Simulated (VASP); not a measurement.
# Energy against moment in Al2Cu (Khatyrkite)

What does it cost to change the moment of Al2Cu (Khatyrkite)? The start is a cell from a database of measured crystal structures.

Calculated with VASP 6.6.1; LDA, spin-polarised from a ferromagnetic start; plane waves and PAW (Cu, Al), in the first sound run; inputs show where later runs differ.

## Step 1: Starting point

The structure is tetragonal, space group I4/mcm (No. 140). The conventional cell has a = 6.067 Å, b = 6.067 Å, c = 4.877 Å, α = 90.00°, β = 90.00°, γ = 90.00°. Nearest to Cu lie 2 Cu at 2.44 Å and 8 Al at 2.59 Å. Nearest to Al lie 4 Cu at 2.59 Å and 1 Al at 2.71 Å. Farther neighbours are not listed.

## Step 2: Free moment

The unconstrained run gives the moment and the energy to count from.

Input file INCAR:

```
SYSTEM = Al2Cu
PREC = Accurate
ENCUT = 360
EDIFF = 1E-06
NELM = 150
ISMEAR = 0
SIGMA = 0.1
LREAL = .FALSE.
ALGO = Normal
GGA = CA
NBANDS = 26
ISPIN = 2
MAGMOM = 0.6 0.6 0 0 0 0
LASPH = .TRUE.
LMAXMIX = 4
LORBIT = 11
LWAVE = .FALSE.
LCHARG = .FALSE.
AMIX = 0.2
BMIX = 1E-04
AMIX_MAG = 0.8
BMIX_MAG = 1E-04
NEDOS = 1500
```

Input file POSCAR:

```
Al2Cu
1.0
   -3.0335000000      3.0335000000      2.4385000000
    3.0335000000     -3.0335000000      2.4385000000
    3.0335000000      3.0335000000     -2.4385000000
Cu Al
2 4
Direct
    0.2500000000      0.2500000000      0.0000000000
    0.7500000000      0.7500000000      0.0000000000
    0.3419000000      0.1581000000      0.5000000000
    0.8419000000      0.3419000000      0.1838000000
    0.6581000000      0.8419000000      0.5000000000
    0.1581000000      0.6581000000      0.8162000000
```

Input file KPOINTS:

```
Automatic mesh
0
Gamma
7 7 7
0 0 0
```

Potentials, in the order of the species: Cu and Al (LDA family, release 64).

Started as:

```
mpirun -np 1 vasp_std
```

Output:

```text
[banner, memory and clock lines left out]
running    1 mpi-ranks, on    1 nodes
 distrk:  each k-point on    1 cores,    1 groups
 distr:  one band on    1 cores,    1 groups

 POSCAR found type information on POSCAR CuAl
 POSCAR found :  2 types and       6 ions
 LDA part: xc-table for (Slater(with rela. corr.)+CA(PZ))
 , standard interpolation
 POSCAR, INCAR and KPOINTS ok, starting setup
 FFT: planning ... GRIDC
 FFT: planning ... GRID_SOFT
 FFT: planning ... GRID
 WAVECAR not read
 entering main loop
       N       E                     dE             d eps       ncg     rms          rms(c)
DAV:   1     0.159058072926E+03    0.15906E+03   -0.10481E+04  4168   0.109E+03
DAV:   2    -0.223636878297E+02   -0.18142E+03   -0.16870E+03  4190   0.251E+02
DAV:   3    -0.314476255050E+02   -0.90839E+01   -0.86267E+01  5418   0.767E+01
DAV:   4    -0.317023911579E+02   -0.25477E+00   -0.25350E+00  6218   0.110E+01
DAV:   5    -0.317062745048E+02   -0.38833E-02   -0.38824E-02  5742   0.132E+00    0.215E+01
DAV:   6    -0.288731399168E+02    0.28331E+01   -0.38530E+01  5636   0.156E+02    0.769E+00
DAV:   7    -0.274659270815E+02    0.14072E+01   -0.46994E+00  5928   0.518E+01    0.262E+00
DAV:   8    -0.274108886614E+02    0.55038E-01   -0.21827E+00  6392   0.341E+01    0.386E+00
DAV:   9    -0.272129225496E+02    0.19797E+00   -0.86338E-01  5642   0.249E+01    0.755E-01
DAV:  10    -0.272012609604E+02    0.11662E-01   -0.44508E-02  6536   0.309E+00    0.339E-01
DAV:  11    -0.272007818193E+02    0.47914E-03   -0.55483E-03  6106   0.188E+00    0.179E-01
DAV:  12    -0.272003379031E+02    0.44392E-03   -0.99056E-04  6522   0.374E-01    0.648E-02
DAV:  13    -0.272002813464E+02    0.56557E-04   -0.41023E-04  6600   0.479E-01    0.395E-02
DAV:  14    -0.272002646505E+02    0.16696E-04   -0.59914E-05  6552   0.100E-01    0.264E-02
DAV:  15    -0.272002565877E+02    0.80628E-05   -0.75449E-06  6032   0.620E-02    0.151E-02
DAV:  16    -0.272002513978E+02    0.51898E-05   -0.16705E-05  6360   0.103E-01    0.284E-03
DAV:  17    -0.272002514865E+02   -0.88690E-07   -0.11349E-06  2550   0.131E-02
   1 F= -.27200251E+02 E0= -.27197586E+02  d E =-.533011E-02  mag=    -0.0000
```

The job ended after 2 min (1 MPI rank of AMD EPYC 7R43, shared host; peak memory 0.18 GiB).

The logs omit lines about the potential files and the build; timing stands in the text.

From OUTCAR (step 2):

```text
ion  position               nearest neighbor table
   1  0.250  0.250  0.000-   2 2.44   2 2.44   6 2.59   4 2.59   6 2.59   4 2.59   3 2.59   3 2.59
                             5 2.59   5 2.59
   2  0.750  0.750  0.000-   1 2.44   1 2.44   6 2.59   4 2.59   6 2.59   4 2.59   5 2.59   5 2.59
                             3 2.59   3 2.59
   3  0.342  0.158  0.500-   1 2.59   1 2.59   2 2.59   2 2.59   5 2.71   5 2.90   5 2.90   6 3.10
                             4 3.10   6 3.10   4 3.10   6 3.23   4 3.23   4 3.23   6 3.23
   4  0.842  0.342  0.184-   1 2.59   2 2.59   2 2.59   1 2.59   6 2.71   6 2.90   6 2.90   3 3.10
                             5 3.10   3 3.10   5 3.10   3 3.23   5 3.23   3 3.23   5 3.23
   5  0.658  0.842  0.500-   2 2.59   2 2.59   1 2.59   1 2.59   3 2.71   3 2.90   3 2.90   6 3.10
                             4 3.10   6 3.10   4 3.10   6 3.23   4 3.23   6 3.23   4 3.23
   6  0.158  0.658  0.816-   1 2.59   2 2.59   2 2.59   1 2.59   4 2.71   4 2.90   4 2.90   3 3.10
                             5 3.10   5 3.10   3 3.10   3 3.23   5 3.23   3 3.23   5 3.23

  LATTYP: Found a body centered tetragonal cell.
 ALAT       =     6.0670000000
 C/A-ratio  =     0.8038569309

 Subroutine GETGRP returns: Found 16 space group operations
 (whereof  8 operations were pure point group operations)

The static configuration has the point symmetry C_4h.
 The point group associated with its full space group is D_4h.

 Found     40 irreducible k-points:

   k-points           NKPTS =     40   k-points in BZ     NKDIM =     40   number of bands    NBANDS=     26

   dimension x,y,z NGX =    32 NGY =   32 NGZ =   32
   dimension x,y,z NGXF=    64 NGYF=   64 NGZF=   64

   ENCUT  =  360.0 eV  26.46 Ry    5.14 a.u.   7.63  7.63  7.63*2*pi/ulx,y,z

   NELECT =      34.0000    total number of electrons

 k-points in reciprocal lattice and weights: Automatic mesh
   0.00000000  0.00000000  0.00000000       0.003
   0.14285714  0.00000000  0.00000000       0.023
   0.28571429  0.00000000  0.00000000       0.023
   0.42857143 -0.00000000  0.00000000       0.023
   0.14285714  0.14285714  0.00000000       0.023
   0.28571429  0.14285714  0.00000000       0.047
   0.42857143  0.14285714  0.00000000       0.047
  -0.42857143  0.14285714 -0.00000000       0.047
  -0.28571429  0.14285714 -0.00000000       0.047
[...]
-0.42857143  0.42857143  0.42857143       0.012
  -0.42857143 -0.42857143  0.42857143       0.006

 average (electrostatic) potential at core
       1 -65.3045       2 -65.3045       3 -70.8921       4 -70.8921       5 -70.8921
       6 -70.8921

 E-fermi :   7.8045

 spin component 1
 k-point     1 :       0.0000    0.0000    0.0000
  band No.  band energies     occupation
    ...
     15       6.4008      1.00000
     16       6.5723      1.00000
     17       6.5723      1.00000
     18       6.9093      1.00000
     19       7.2661      1.00000
     20       7.8050      0.49744
     21       9.1095      0.00000
     22       9.1095      0.00000
     23       9.3379      0.00000
     24      12.9194      0.00000
    ...

 k-point     2 :       0.1429    0.0000    0.0000
  band No.  band energies     occupation
    ...
     15       5.9134      1.00000
     16       6.0854      1.00000
     17       6.5770      1.00000
     18       6.8363      1.00000
     19       7.5301      0.99995
     20       8.9489      0.00000
     21       9.9323      0.00000
     22      10.0223      0.00000
     23      11.0167      0.00000
     24      11.4753      0.00000
    ...

 k-point     3 :       0.2857    0.0000    0.0000
  band No.  band energies     occupation
    ...
     13       4.6013      1.00000
     14       5.0324      1.00000
     15       5.1173      1.00000
     16       5.4763      1.00000
     17       7.1305      1.00000
     18       7.9495      0.02020
     19       8.8370      0.00000
     20       9.9778      0.00000
     21      10.2891      0.00000
     22      11.9272      0.00000
    ...

 k-point     4 :       0.4286   -0.0000    0.0000
  band No.  band energies     occupation
    ...
     13       4.5736      1.00000
     14       4.7103      1.00000
     15       5.0687      1.00000
     16       5.1688      1.00000
     17       7.6281      0.99370
     18       8.2246      0.00000
     19      10.6706      0.00000
     20      10.9753      0.00000
     21      11.3427      0.00000
     22      12.8976      0.00000
    ...

 k-point     5 :       0.1429    0.1429    0.0000
  band No.  band energies     occupation
    ...
     14       4.6800      1.00000
     15       5.9301      1.00000
     16       6.0177      1.00000
     17       6.1330      1.00000
     18       6.7011      1.00000
     19       8.4833      0.00000
     20      10.5145      0.00000
     21      11.0573      0.00000
     22      11.7912      0.00000
     23      11.9511      0.00000
    ...

 k-point     6 :       0.2857    0.1429    0.0000
  band No.  band energies     occupation
    ...
     13       4.2627      1.00000
     14       4.5830      1.00000
     15       5.5108      1.00000
     16       6.1795      1.00000
     17       6.4018      1.00000
     18       8.0547      0.00020
     19       9.9562      0.00000
     20      10.9570      0.00000
     21      11.9941      0.00000
     22      12.3958      0.00000
    ...

  Total       -3.4658898     -3.4658898     -3.3842234      0.0000000      0.0000000      0.0000000
  in kB      -61.8663623    -61.8663623    -60.4086123      0.0000000      0.0000000      0.0000000
  external PRESSURE =     -61.3804456 kB  Pullay stress =       0.0000000 kB

  energy-cutoff  :      360.00
  volume of cell :       89.76
      direct lattice vectors                 reciprocal lattice vectors
    -3.033500000  3.033500000  2.438500000     0.000000000  0.164826108  0.205044084
     3.033500000 -3.033500000  2.438500000     0.164826108  0.000000000  0.205044084
     3.033500000  3.033500000 -2.438500000     0.164826108  0.164826108  0.000000000

 POSITION                                       TOTAL-FORCE (eV/Angst)
 -----------------------------------------------------------------------------------
      0.00000      0.00000      1.21925         0.000000     -0.000000     -0.000000
      0.00000      0.00000      3.65775         0.000000     -0.000000     -0.000000
      0.95919      2.07431      0.00000         0.069918     -0.069918      0.000000
     -0.95919      2.07431      2.43850        -0.069918     -0.069918      0.000000
      2.07431      0.95919      2.43850        -0.069918      0.069918     -0.000000
      3.99269      0.95919     -0.00000         0.069918      0.069918     -0.000000
 -----------------------------------------------------------------------------------
    total drift:                               -0.000000     -0.000000     -0.000000

  FREE ENERGIE OF THE ION-ELECTRON SYSTEM (eV)
  ---------------------------------------------------
  free  energy   TOTEN  =       -27.2002514865 eV

  energy  without entropy=      -27.1949213768  energy(sigma->0) =      -27.19758643

 total charge
# of ion       s       p       d       tot
------------------------------------------
    1        0.500   0.516   9.128  10.143
    2        0.500   0.516   9.128  10.143
    3        0.432   0.341   0.000   0.773
    4        0.432   0.341   0.000   0.773
    5        0.432   0.341   0.000   0.773
    6        0.432   0.341   0.000   0.773
--------------------------------------------------
tot          2.728   2.397  18.255  23.381

 magnetization (x)
# of ion       s       p       d       tot
------------------------------------------
    1       -0.000  -0.000   0.000   0.000
    2       -0.000  -0.000   0.000   0.000
    3        0.000  -0.000   0.000   0.000
    4        0.000  -0.000   0.000   0.000
    5        0.000  -0.000   0.000   0.000
    6        0.000  -0.000   0.000   0.000
--------------------------------------------------
tot          0.000  -0.000   0.000   0.000

[... 2 further parts left out ...]
```

Numbers from this step:

```
electronic cycles       : 17
electrons               : 34
free energy (TOTEN)     : -27.20 eV
energy at zero smearing : -27.20 eV
Fermi energy            : 7.804 eV
metallic                : yes
DOS at the Fermi level  : 0.9944 states/eV/cell
```

The spin moment in the PAW sphere vanishes on all atoms.

The density of states has structure finer than the step of the table below, so its rows give means over 1 eV, whole bins alone (the curve runs from -11.8 to 7.90 eV). Peaks (eV: height): total -4.2: 19.8, -3.3: 9.48, 2.3: 4.16, 3.2: 4.13; Cu s -8.6: 0.24, -5.0: 0.196, -4.6: 0.219, 1.8: 0.209; Cu p -1.9: 0.248, 0.3: 0.269, 2.4: 0.242, 5.1: 0.250; Cu d -4.2: 16.8, -3.3: 7.86; Al s -5.4: 0.443, 2.2: 0.382, 3.2: 0.351, 3.8: 0.361.

Means over bins of 0.071 eV. Density of states against energy, zero at the Fermi level; means over each step; values in states/eV/cell:

```
energy (eV)   total    Cu s     Cu p     Cu d    Al s     Al p
        -11  0.0696  0.0105   1.8e-4        0  0.0143   1.8e-4
        -10   0.530  0.0756  0.00595   4.9e-4   0.103  0.00702
         -9   0.914   0.122   0.0204  0.00590   0.163   0.0251
         -8    1.06   0.110   0.0377   0.0221   0.180   0.0421
         -7    1.37   0.118   0.0579   0.0830   0.209   0.0674
         -6    2.29   0.129   0.0929    0.513   0.272    0.111
         -5    6.67   0.156   0.0959     4.46   0.217    0.177
         -4    11.2  0.0999    0.156     9.25  0.0873    0.181
         -3    4.61  0.0551    0.165     2.97   0.151    0.171
         -2    2.25  0.0536    0.178    0.531   0.119    0.223
         -1    2.15  0.0525    0.155    0.346   0.138    0.256
          0    2.16  0.0493    0.169    0.264   0.156    0.266
          1    1.50  0.0320   0.0870    0.180   0.117    0.180
          2    2.77   0.128    0.143    0.301   0.231    0.294
          3    2.38  0.0951    0.141    0.202   0.199    0.272
          4    2.48  0.0870    0.145    0.173   0.212    0.315
          5    2.90  0.0913    0.177    0.176   0.207    0.397
          6    2.95  0.0814    0.157    0.156   0.188    0.465
          7    1.51  0.0261   0.0781   0.0787  0.0540    0.295
```

Force by atom:

```
atom  x (eV/Å)  y (eV/Å)  z (eV/Å)    size
 Cu1    0.0000    0.0000    0.0000  0.0000
 Cu2    0.0000    0.0000    0.0000  0.0000
 Al3    0.0699   -0.0699    0.0000  0.0989
 Al4   -0.0699   -0.0699    0.0000  0.0989
 Al5   -0.0699    0.0699    0.0000  0.0989
 Al6    0.0699    0.0699    0.0000  0.0989
```

## Step 3: Fixed spin moment, fixed moment 0

This step: LDA, zero-moment start; plane waves and PAW (Cu, Al) (VASP 6.6.1).

NUPDOWN fixes the difference of up and down electrons.

Changes to INCAR since step 2:

```diff
@@ -12,3 +12,3 @@
 ISPIN = 2
-MAGMOM = 0.6 0.6 0 0 0 0
+MAGMOM = 0 0 0 0 0 0
 LASPH = .TRUE.
@@ -22,2 +22,2 @@
 BMIX_MAG = 1E-04
-NEDOS = 1500
+NUPDOWN = 0
```

POSCAR is that of step 2.

KPOINTS is that of step 2.

Started as:

```
mpirun -np 1 vasp_std
```

Output:

```text
[... set-up lines as in an earlier step ...]
 entering main loop
       N       E                     dE             d eps       ncg     rms          rms(c)
DAV:   1     0.159028758026E+03    0.15903E+03   -0.10720E+04  4168   0.111E+03
DAV:   2    -0.224550533051E+02   -0.18148E+03   -0.16875E+03  4190   0.251E+02
DAV:   3    -0.315269437156E+02   -0.90719E+01   -0.86226E+01  5410   0.767E+01
DAV:   4    -0.317807745916E+02   -0.25383E+00   -0.25265E+00  6210   0.109E+01
DAV:   5    -0.317847448992E+02   -0.39703E-02   -0.39691E-02  5762   0.134E+00    0.210E+01
DAV:   6    -0.288561906761E+02    0.29286E+01   -0.38238E+01  5646   0.155E+02    0.712E+00
DAV:   7    -0.274659253598E+02    0.13903E+01   -0.46117E+00  5936   0.513E+01    0.233E+00
DAV:   8    -0.275474869905E+02   -0.81562E-01   -0.28925E+00  6374   0.401E+01    0.482E+00
DAV:   9    -0.272055060637E+02    0.34198E+00   -0.10526E+00  5764   0.272E+01    0.578E-01
DAV:  10    -0.272041004457E+02    0.14056E-02   -0.50442E-02  6484   0.256E+00    0.390E-01
DAV:  11    -0.272003912428E+02    0.37092E-02   -0.80732E-03  6446   0.227E+00    0.747E-02
DAV:  12    -0.272002558359E+02    0.13541E-03   -0.10087E-03  4692   0.264E-01    0.405E-02
DAV:  13    -0.272002789424E+02   -0.23107E-04   -0.13730E-04  6414   0.293E-01    0.426E-02
DAV:  14    -0.272002888262E+02   -0.98838E-05   -0.17521E-05  6408   0.399E-02    0.449E-02
DAV:  15    -0.272002512695E+02    0.37557E-04   -0.83222E-05  6218   0.250E-01    0.783E-03
DAV:  16    -0.272002515773E+02   -0.30786E-06   -0.11497E-05  6528   0.339E-02    0.175E-03
DAV:  17    -0.272002516100E+02   -0.32658E-07   -0.18033E-07  2478   0.364E-03
   1 F= -.27200252E+02 E0= -.27197586E+02  d E =-.533033E-02  mag=     0.0000
```

It took 1.9 min on 1 MPI rank; peak memory 0.18 GiB.

Parts of OUTCAR (step 3):

```text
 Found     40 irreducible k-points:

   NELECT =      34.0000    total number of electrons

 E-fermi :   7.8046

 spin component 1
 k-point     1 :       0.0000    0.0000    0.0000
  band No.  band energies     occupation
    ...
     15       6.4008      1.00000
     16       6.5723      1.00000
     17       6.5723      1.00000
     18       6.9095      1.00000
     19       7.2661      1.00000
     20       7.8050      0.49771
     21       9.1096      0.00000
     22       9.1096      0.00000
     23       9.3381      0.00000
     24      12.9194      0.00000
    ...

 k-point     2 :       0.1429    0.0000    0.0000
  band No.  band energies     occupation
    ...
     15       5.9135      1.00000
     16       6.0855      1.00000
     17       6.5771      1.00000
     18       6.8363      1.00000
     19       7.5302      0.99995
     20       8.9489      0.00000
     21       9.9323      0.00000
     22      10.0224      0.00000
     23      11.0168      0.00000
     24      11.4753      0.00000
    ...

 k-point     3 :       0.2857    0.0000    0.0000
  band No.  band energies     occupation
    ...
     13       4.6016      1.00000
     14       5.0326      1.00000
     15       5.1175      1.00000
     16       5.4765      1.00000
     17       7.1306      1.00000
     18       7.9495      0.02023
     19       8.8371      0.00000
     20       9.9779      0.00000
     21      10.2892      0.00000
     22      11.9272      0.00000
    ...

 k-point     4 :       0.4286   -0.0000    0.0000
  band No.  band energies     occupation
    ...
     13       4.5738      1.00000
     14       4.7106      1.00000
     15       5.0690      1.00000
     16       5.1691      1.00000
     17       7.6282      0.99370
     18       8.2246      0.00000
     19      10.6707      0.00000
     20      10.9754      0.00000
     21      11.3427      0.00000
     22      12.8976      0.00000
    ...

  Total       -3.5307711     -3.5307711     -3.4464589      0.0000000      0.0000000      0.0000000
  in kB      -63.0244978    -63.0244978    -61.5195202      0.0000000      0.0000000      0.0000000
  external PRESSURE =     -62.5228386 kB  Pullay stress =       0.0000000 kB

 POSITION                                       TOTAL-FORCE (eV/Angst)
 -----------------------------------------------------------------------------------
      0.00000      0.00000      1.21925         0.000000     -0.000000     -0.000000
      0.00000      0.00000      3.65775         0.000000     -0.000000     -0.000000
      0.95919      2.07431      0.00000         0.069948     -0.069948     -0.000000
     -0.95919      2.07431      2.43850        -0.069948     -0.069948     -0.000000
      2.07431      0.95919      2.43850        -0.069948      0.069948      0.000000
      3.99269      0.95919     -0.00000         0.069948      0.069948      0.000000
 -----------------------------------------------------------------------------------
    total drift:                               -0.000000     -0.000000     -0.000000

  FREE ENERGIE OF THE ION-ELECTRON SYSTEM (eV)
  ---------------------------------------------------
  free  energy   TOTEN  =       -27.2002516100 eV

  energy  without entropy=      -27.1949212836  energy(sigma->0) =      -27.19758645

 total charge
# of ion       s       p       d       tot
------------------------------------------
    1        0.500   0.516   9.128  10.143
    2        0.500   0.516   9.128  10.143
    3        0.432   0.341   0.000   0.773
    4        0.432   0.341   0.000   0.773
    5        0.432   0.341   0.000   0.773
    6        0.432   0.341   0.000   0.773
--------------------------------------------------
tot          2.728   2.397  18.255  23.380

 magnetization (x)
# of ion       s       p       d       tot
------------------------------------------
    1        0.000   0.000   0.000   0.000
    2        0.000   0.000   0.000   0.000
    3        0.000   0.000   0.000   0.000
    4        0.000   0.000   0.000   0.000
    5        0.000   0.000   0.000   0.000
    6        0.000   0.000   0.000   0.000
--------------------------------------------------
tot          0.000   0.000   0.000   0.000

[... 9 parts as in an earlier step ...]

[... 4 further parts left out ...]
```

Force by atom:

(Unchanged from step 2.)

Energy at zero smearing: -27.19759 eV.

The run ends at a pressure of -6.25 GPa, with forces up to 0.099 eV/Å.

(Part 1 of 3 ends here.)

[Lines on the potential files, build, host, timing and source positions are cut from VASP's logs without a mark.]

[Logs are printed without paths, hosts, clocks, repeated set-up lines and the standing remarks that a program may print on its own settings, such as how far it seeks lower states.]

[Hosts, paths, dates, database ids (printed as entryN), source tags and the programs' standing remarks are cut or masked in the printed files.]

[Runs that stopped without an error message from VASP are left out.]

[In band tables of VASP the shares of atoms and orbitals are scaled to a sum of 1 inside the atoms' spheres.]
